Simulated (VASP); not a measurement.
Here is a VASP 6.6.1 calculation.

File INCAR:

```
PREC = Accurate
ENCUT = 520
EDIFF = 1E-6
ISMEAR = -1
SIGMA = 0.05
LREAL = F
LASPH = T
NELM = 60
ALGO = Normal
ISIF = 2
LWAVE = F
LCHARG = T
GGA = RP
IVDW = 11
LELF = T
NBANDS = 36
```

File KPOINTS:

```
Automatic mesh
0
Monkhorst-Pack
  6 6 6
```

The input POSCAR:

```
LaZn
3.8243
    0.999909002955      0.009121930811      0.009186779280
    0.009121930811      0.957365530947      0.004482388934
    0.009186779280      0.004482388934      0.985107601391
La Zn
1 1
Direct
    0.5000000000      0.5000000000      0.5000000000
    0.0000000000      0.0000000000      0.0000000000
```

Potentials or basis: VASP PAW PBE potentials, release 64 (La, Zn).

Run with:

```console
$ cat potpaw_PBE.64/La/POTCAR potpaw_PBE.64/Zn/POTCAR > POTCAR
$ mpirun -np 1 vasp_std > vasp.out
```

**Question.** Estimate the dispersion energy per atom.

**Answer.** -0.440 eV.

**Question.** What does it give for the pressure?

**Answer.** 0.2 GPa.

Stress tensor (GPa, compression positive):
```
-0.63 -0.66 -0.62
-0.66  1.16 -0.32
-0.62 -0.32 -0.06
```

Caveat: the PAW data sets were made with another functional, which shifts forces and pressure a little; pairwise dispersion overbinds metals, which lowers pressure and volume. The run has no spin-orbit coupling, so splittings on La are missing.

Cost: the VASP run behind this (2 atoms in its input) took 2 min of wall time on one MPI rank of Intel Xeon Platinum 8375C (Ice Lake). The host was shared with other jobs.
